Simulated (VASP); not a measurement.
# BaMg2Sb2 (P-3m1) in VASP: a series of runs, part 2 of 2

VASP 6.6.1. Earlier steps stand in the parts before.

## Step 3: Relaxation of the atoms, PBE ((0 0 1) slab, atoms relaxed)

INCAR

```
ALGO     = Fast           # electronic algorithm
DIPOL    = 0.5 0.5 0.491
EDIFF    = 1E-6           # SCF threshold, eV
EDIFFG   = -0.02          # ionic threshold
ENCUT    = 520            # plane-wave cutoff, eV
GGA      = PE             # functional
IBRION   = 2              # ionic algorithm
IDIPOL   = 3            
ISIF     = 2              # what is computed and relaxed
ISMEAR   = 0              # smearing method
LASPH    = True           # aspherical terms in the spheres
LCHARG   = False          # write CHGCAR
LDIPOL   = True         
LREAL    = False          # projectors in reciprocal space
LWAVE    = False          # write WAVECAR
NELM     = 100            # most SCF steps
NSW      = 80             # ionic steps
PREC     = Accurate       # precision mode
SIGMA    = 0.05           # smearing width, eV
```

KPOINTS

```
k-points
0
Gamma
  6 6 1
```

POSCAR

```
BaMg2Sb2
1.0
    4.8120658591      0.0000000000      0.0000000000
   -2.4060329296      4.1673712787      0.0000000000
    0.0000000000      0.0000000000     29.1942454069
Sb Mg Ba
4 4 2
Direct
    0.3333333333      0.6666666667      0.2568999437
    0.6666666667      0.3333333333      0.3875152864
    0.3333333333      0.6666666667      0.5374949045
    0.6666666667      0.3333333333      0.6681102473
    0.6666666667      0.3333333333      0.2874869712
    0.3333333333      0.6666666667      0.3569282588
    0.6666666667      0.3333333333      0.5680819321
    0.3333333333      0.6666666667      0.6375232197
    0.0000000000      0.0000000000      0.4625050955
    0.0000000000      0.0000000000      0.7431000563
```

Potentials or basis: VASP PAW PBE potentials, release 64 (Sb, Mg, Ba_sv).

On the command line:

```bash
$ cat potpaw_PBE.64/Sb/POTCAR potpaw_PBE.64/Mg/POTCAR potpaw_PBE.64/Ba_sv/POTCAR > POTCAR
$ mpirun -np 1 vasp_std > vasp.out
```

OUTCAR:

```text
EDIFF = 1E-6
   EDIFFG = -0.02
   ENCUT = 520
   GGA = PE
   IBRION = 2
   ISIF = 2
   ISMEAR = 0
   LASPH = True
   LREAL = False
   NELM = 100
   NSW = 80
   PREC = Accurate

 ion  position               nearest neighbor table
   1  0.333  0.667  0.257-   5 2.92   5 2.92   5 2.92   6 2.92
   2  0.667  0.333  0.388-   6 2.92   6 2.92   6 2.92   5 2.92   9 3.54   9 3.54   9 3.54
   3  0.333  0.667  0.537-   7 2.92   7 2.92   7 2.92   8 2.92   9 3.54   9 3.54   9 3.54
   4  0.667  0.333  0.668-   8 2.92   8 2.92   8 2.92   7 2.92  10 3.54  10 3.54  10 3.54
   5  0.667  0.333  0.287-   1 2.92   1 2.92   1 2.92   2 2.92   6 3.44   6 3.44   6 3.44
   6  0.333  0.667  0.357-   2 2.92   2 2.92   2 2.92   1 2.92   5 3.44   5 3.44   5 3.44   9 4.15
                             9 4.15   9 4.15
   7  0.667  0.333  0.568-   3 2.92   3 2.92   3 2.92   4 2.92   8 3.44   8 3.44   8 3.44   9 4.15
                             9 4.15   9 4.15
   8  0.333  0.667  0.638-   4 2.92   4 2.92   4 2.92   3 2.92   7 3.44   7 3.44   7 3.44  10 4.15
                            10 4.15  10 4.15
   9  0.000  0.000  0.463-   3 3.54   3 3.54   3 3.54   2 3.54   2 3.54   2 3.54   7 4.15   7 4.15
                             7 4.15   6 4.15   6 4.15   6 4.15
  10  0.000  0.000  0.743-   4 3.54   4 3.54   4 3.54   8 4.15   8 4.15   8 4.15

  LATTYP: Found a hexagonal cell.
 ALAT       =     4.8120658591
 C/A-ratio  =     6.0668840082

  Lattice vectors:

 A1 = (   4.8120658591,   0.0000000000,   0.0000000000)
[... 399 lines left out ...]
--------------------------------------- Ionic step       14  -------------------------------------------

 number of electron      47.9999997 magnetization

 dipolmoment           0.000000      0.000000     -0.289044 electrons x Angstroem

 Free energy of the ion-electron system (eV)
  ---------------------------------------------------
  ext. energy  EPLUGINS =         0.00000000
  ---------------------------------------------------
  free energy    TOTEN  =       -31.41982215 eV

  energy without entropy =      -31.40918098  energy(sigma->0) =      -31.41450156

 E-fermi :   0.1466     XC(G=0):  -5.4086

 val. band max:        0.1169116091   @ k =   0.1667   0.1667   0.0000
 cond. band min:       0.1732162319   @ k =   0.3333   0.0000   0.0000
 fundamental gap:      0.0563046227
 Fermi energy:         0.1465721423

 k-point     1 :       0.0000    0.0000    0.0000
  band No.  band energies     occupation
      1     -29.2567      2.00000
      2     -27.7466      2.00000
      3     -14.5234      2.00000
      4     -14.3547      2.00000
      5     -14.3547      2.00000
      6     -13.0995      2.00000
[... 220 lines left out ...]
     29       2.1689      0.00000
     30       2.3039      0.00000

------------------------ aborting loop because EDIFF is reached ----------------------------------------

 vacuum level on the upper side and lower side of the slab       (xc-potential included)        -1.691         1.001

  FORCE on cell =-STRESS in cart. coord.  units (eV):
  Direction    XX          YY          ZZ          XY          YZ          ZX
  --------------------------------------------------------------------------------------
  -------------------------------------------------------------------------------------
  Total       -1.5179104     -1.5179104      0.0082930      0.0000000      0.0000000      0.0000000
  in kB       -4.1539925     -4.1539925      0.0226951      0.0000000      0.0000000      0.0000000
  external PRESSURE =      -2.7617633 kB  Pullay stress =       0.0000000 kB
[... 25 lines left out ...]
  FREE ENERGIE OF THE ION-ELECTRON SYSTEM (eV)
  ---------------------------------------------------
  free  energy   TOTEN  =       -31.4198221486 eV

  energy  without entropy=      -31.4091809794  energy(sigma->0) =      -31.41450156

 reached required accuracy - stopping structural energy minimisation

 vacuum level on the upper side and lower side of the slab         2.756         5.498
```

CONTCAR:

```text
BaMg2Sb2
   1.00000000000000
     4.8120658590999996    0.0000000000000000    0.0000000000000000
    -2.4060329295999998    4.1673712787000001    0.0000000000000000
     0.0000000000000000    0.0000000000000000   29.1942454068999986
  Sb              Mg              Ba
     4     4     2
Direct
     0.3333333332999970    0.6666666667000030    0.2541049893704380
     0.6666666667000030    0.3333333332999970    0.3891920262340188
     0.3333333332999970    0.6666666667000030    0.5415625819857451
     0.6666666667000030    0.3333333332999970    0.6728872734259076
     0.6666666667000030    0.3333333332999970    0.2849465368007619
     0.3333333332999970    0.6666666667000030    0.3528102425016401
     0.6666666667000030    0.3333333332999970    0.5680570730247422
     0.3333333332999970    0.6666666667000030    0.6385869096198293
     0.0000000000000000    1.0000000000000000    0.4597631963409939
     0.0000000000000000    1.0000000000000000    0.7437350861959258

  0.00000000E+00  0.00000000E+00  0.00000000E+00
  0.00000000E+00  0.00000000E+00  0.00000000E+00
  0.00000000E+00  0.00000000E+00  0.00000000E+00
  0.00000000E+00  0.00000000E+00  0.00000000E+00
  0.00000000E+00  0.00000000E+00  0.00000000E+00
  0.00000000E+00  0.00000000E+00  0.00000000E+00
  0.00000000E+00  0.00000000E+00  0.00000000E+00
  0.00000000E+00  0.00000000E+00  0.00000000E+00
  0.00000000E+00  0.00000000E+00  0.00000000E+00
  0.00000000E+00  0.00000000E+00  0.00000000E+00
```

Run time: 42 min. Hardware: 1 thread of Intel Xeon Platinum 8259CL at 2.50GHz (Skylake/Cascade Lake), shared host; peak memory 0.76 GiB.

What came out:

```
Free energy                  : -31.4198 eV
Energy gained by relaxing    : 9.0 meV/atom
Ionic steps                  : 14
Largest force after relaxing : 0.014 eV/Å
Band gap on the k mesh       : none (metal or under the smearing width)
```

Forces on the atoms (eV/Å):
```
Sb   0.000  0.000  0.011
Sb   0.000  0.000 -0.005
Sb   0.000  0.000  0.000
Sb   0.000  0.000  0.008
Mg   0.000  0.000 -0.006
Mg   0.000  0.000  0.007
Mg   0.000  0.000 -0.004
Mg   0.000  0.000  0.002
Ba   0.000  0.000 -0.014
Ba   0.000  0.000  0.001
```

Step by step:
```csv
step,energy change (eV),largest force (eV/Å),pressure (GPa)
1,0.0000,0.4860,-0.18
2,-0.0357,0.3603,-0.18
3,-0.0787,0.1718,-0.12
4,-0.0788,0.1575,-0.13
5,-0.0822,0.0919,-0.13
6,-0.0839,0.0875,-0.14
7,-0.0839,0.0782,-0.14
8,-0.0849,0.0511,-0.14
9,-0.0858,0.0487,-0.15
10,-0.0867,0.0418,-0.16
11,-0.0876,0.0419,-0.18
12,-0.0885,0.0347,-0.21
13,-0.0895,0.0310,-0.27
14,-0.0898,0.0137,-0.28
```

Final structure:
```cif
data_structure
_symmetry_space_group_name_H-M 'P 1'
_symmetry_Int_Tables_number 1
_cell_length_a 4.8121
_cell_length_b 4.8121
_cell_length_c 29.1942
_cell_angle_alpha 90.000
_cell_angle_beta 90.000
_cell_angle_gamma 120.000
_cell_volume 585.45
loop_
_atom_site_label
_atom_site_type_symbol
_atom_site_fract_x
_atom_site_fract_y
_atom_site_fract_z
_atom_site_occupancy
Sb1 Sb 0.33333 0.66667 0.25411 1
Sb2 Sb 0.66667 0.33333 0.38919 1
Sb3 Sb 0.33333 0.66667 0.54156 1
Sb4 Sb 0.66667 0.33333 0.67289 1
Mg1 Mg 0.66667 0.33333 0.28495 1
Mg2 Mg 0.33333 0.66667 0.35281 1
Mg3 Mg 0.66667 0.33333 0.56806 1
Mg4 Mg 0.33333 0.66667 0.63859 1
Ba1 Ba 0.00000 0.00000 0.45976 1
Ba2 Ba 0.00000 0.00000 0.74374 1
```

Spin-orbit coupling is left out, which matters for the levels of Ba, Sb.

## Step 4: Single point, PBE

INCAR

```
SYSTEM = BaMg2Sb2
PREC = Accurate ; ENCUT = 520
EDIFF = 1E-7 ; ISMEAR = 0
SIGMA = 0.1 ; LREAL = .False.
LASPH = .True. ; NELM = 80
ALGO = Normal ; ISIF = 2
LWAVE = .False. ; LCHARG = .False.
GGA = PE ; NBANDS = 20
```

KPOINTS

```
Automatic mesh
0
Gamma
  6 6 2
  0 0 0
```

POSCAR

```
BaMg2Sb2
1.0
    4.7699994908      0.0000000000      0.0000000000
   -2.3849997454      4.1309407350      0.0000000000
    0.0000000000      0.0000000000      8.1000000000
Ba Mg Sb
1 2 2
Direct
    0.0000000000      0.0000000000      0.0000000000
    0.3333333333      0.6666666667      0.6247000000
    0.6666666667      0.3333333333      0.3753000000
    0.3333333333      0.6666666667      0.2680000000
    0.6666666667      0.3333333333      0.7320000000
```

Potentials or basis: VASP PAW PBE potentials, release 64 (Ba_sv, Mg, Sb).

On the command line:

```bash
$ cat potpaw_PBE.64/Ba_sv/POTCAR potpaw_PBE.64/Mg/POTCAR potpaw_PBE.64/Sb/POTCAR > POTCAR
$ mpirun -np 1 vasp_std > vasp.out
```

OUTCAR:

```text
SYSTEM = BaMg2Sb2
   PREC = Accurate
   ENCUT = 520
   EDIFF = 1E-7
   ISMEAR = 0
   LREAL = .False.
   LASPH = .True.
   NELM = 80
   ISIF = 2
   GGA = PE

 ion  position               nearest neighbor table
   1  0.000  0.000  0.000-   4 3.51   5 3.51   4 3.51   5 3.51   5 3.51   4 3.51   2 4.10   3 4.10
                             2 4.10   3 4.10   2 4.10   3 4.10
   2  0.333  0.667  0.625-   5 2.89   5 2.89   5 2.89   4 2.89   3 3.42   3 3.42   3 3.42   1 4.10
                             1 4.10   1 4.10
   3  0.667  0.333  0.375-   4 2.89   4 2.89   4 2.89   5 2.89   2 3.42   2 3.42   2 3.42   1 4.10
                             1 4.10   1 4.10
   4  0.333  0.667  0.268-   3 2.89   3 2.89   3 2.89   2 2.89   1 3.51   1 3.51   1 3.51
[... 518 lines left out ...]
  Total        1.3609720      1.3609720      1.4713491      0.0000000      0.0000000      0.0000000
  in kB       13.6617854     13.6617854     14.7697793      0.0000000      0.0000000      0.0000000
  external PRESSURE =      14.0311167 kB  Pullay stress =       0.0000000 kB

 VOLUME and BASIS-vectors are now :
 -----------------------------------------------------------------------------
  energy-cutoff  :      520.00
  volume of cell :      159.61
      direct lattice vectors                 reciprocal lattice vectors
     4.769999491  0.000000000  0.000000000     0.209643628  0.121037805  0.000000000
    -2.384999745  4.130940735  0.000000000     0.000000000  0.242075610  0.000000000
     0.000000000  0.000000000  8.100000000     0.000000000  0.000000000  0.123456790

 POSITION                                       TOTAL-FORCE (eV/Angst)
 -----------------------------------------------------------------------------------
      0.00000      0.00000      0.00000        -0.000000      0.000000      0.000000
     -0.00000      2.75396      5.06007         0.000000      0.000000     -0.010241
      2.38500      1.37698      3.03993        -0.000000      0.000000      0.010241
     -0.00000      2.75396      2.17080        -0.000000      0.000000     -0.052648
      2.38500      1.37698      5.92920         0.000000     -0.000000      0.052648
 -----------------------------------------------------------------------------------
    total drift:                                0.000000      0.000000     -0.000000

  FREE ENERGIE OF THE ION-ELECTRON SYSTEM (eV)
  ---------------------------------------------------
  free  energy   TOTEN  =       -17.0296905991 eV

  energy  without entropy=      -17.0296905987  energy(sigma->0) =      -17.02969060
```

OSZICAR:

```text
N       E                     dE             d eps       ncg     rms          rms(c)
DAV:   1     0.120705902012E+03    0.12071E+03   -0.86410E+03   560   0.958E+02
DAV:   2    -0.516744044583E+01   -0.12587E+03   -0.12151E+03   720   0.161E+02
DAV:   3    -0.172899826596E+02   -0.12123E+02   -0.12056E+02   712   0.538E+01
DAV:   4    -0.176370996205E+02   -0.34712E+00   -0.34672E+00   852   0.878E+00
DAV:   5    -0.176450496383E+02   -0.79500E-02   -0.79497E-02   716   0.109E+00    0.531E+00
DAV:   6    -0.171033025774E+02    0.54175E+00   -0.83826E-01   656   0.309E+00    0.311E+00
DAV:   7    -0.170252539066E+02    0.78049E-01   -0.57476E-01   692   0.273E+00    0.115E+00
DAV:   8    -0.170299268055E+02   -0.46729E-02   -0.66049E-02   616   0.120E+00    0.120E-01
DAV:   9    -0.170294059150E+02    0.52089E-03   -0.45256E-03   648   0.295E-01    0.980E-02
DAV:  10    -0.170296449596E+02   -0.23904E-03   -0.63185E-04   764   0.121E-01    0.289E-02
DAV:  11    -0.170296857163E+02   -0.40757E-04   -0.76918E-05   692   0.383E-02    0.162E-02
DAV:  12    -0.170296886348E+02   -0.29185E-05   -0.29808E-05   660   0.199E-02    0.530E-03
DAV:  13    -0.170296904620E+02   -0.18272E-05   -0.57872E-06   664   0.109E-02    0.111E-03
DAV:  14    -0.170296905764E+02   -0.11437E-06   -0.32122E-07   748   0.271E-03    0.542E-04
DAV:  15    -0.170296905991E+02   -0.22696E-07   -0.94213E-08   616   0.142E-03
   1 F= -.17029691E+02 E0= -.17029691E+02  d E =-.336285E-09
```

stdout:

```text
POSCAR found type information on POSCAR BaMgSb
 POSCAR found :  3 types and       5 ions
 scaLAPACK will be used
 LDA part: xc-table for (Slater+PW92), standard interpolation
 POSCAR, INCAR and KPOINTS ok, starting setup
 FFT: planning ... GRIDC
 FFT: planning ... GRID_SOFT
 FFT: planning ... GRID
 WAVECAR not read
 entering main loop
```

Wall time 62 s (1 thread of Intel Xeon Platinum 8259CL at 2.50GHz (Skylake/Cascade Lake), shared host); peak memory 0.29 GiB.

Results:

```yaml
Free_energy: -17.0297 eV
Pressure: 1.4 GPa
Largest_force: 0.053 eV/Å
Band_gap_on_the_k_mesh: 0.81 eV, indirect (least direct gap 1.54 eV)
```

Forces in eV/Å, atoms in the order of the input:
```
Ba   0.000  0.000  0.000
Mg   0.000  0.000 -0.010
Mg   0.000  0.000  0.010
Sb   0.000  0.000 -0.053
Sb   0.000  0.000  0.053
```

Levels at points of the mesh, in eV from the valence-band top:
```csv
k point,band 8,band 9,band 10,band 11,band 12,band 13,band 14,band 15,band 16,band 17
"(0.00, 0.00, 0.00)",-1.00,-1.00,-0.04,0.00,0.00,1.54,1.55,2.14,2.65,2.65
"(0.50, 0.00, 0.00)",-2.98,-1.57,-1.55,-1.34,-1.05,0.81,2.72,3.04,3.86,4.59
"(0.00, 0.00, 0.50)",-1.76,-0.66,-0.66,-0.54,-0.54,1.42,2.35,2.44,2.44,3.55
"(0.50, 0.00, 0.50)",-3.37,-1.81,-1.66,-0.59,-0.56,1.03,1.73,2.60,2.96,3.34
```

Caveat: spin-orbit coupling is left out, which moves the levels of the heavy elements. As with any semilocal functional, this PBE gap is likely too small.

## Step 5: Summary

```csv
task,potentials or basis,cell,k mesh,smearing,dipole correction,gap on the mesh (eV),largest force (eV/Å)
single point,"VASP PAW PBE potentials, release 64 (Mg, Sb, Ba_sv)","(0 1 1) slab, atoms relaxed",6 × 3 × 1,gaussian 0.05 eV,yes,0.80,0.03
relaxation of the atoms,"VASP PAW PBE potentials, release 64 (Sb, Mg, Ba_sv)","atoms relaxed from: (0 0 1) slab, atoms relaxed",6 × 6 × 1,gaussian 0.05 eV,yes,none,0.01
single point,"VASP PAW PBE potentials, release 64 (Ba_sv, Mg, Sb)",as given,6 × 6 × 2,gaussian 0.1 eV,no,0.81,0.05
```

Alike in all rows: level PBE; no spin polarisation; cutoff (eV) 520.

Caveats: spin-orbit coupling is left out, which moves the levels of the heavy elements (some runs).

Total energies depend on the potentials used, so only differences within one code and one set of settings carry meaning.
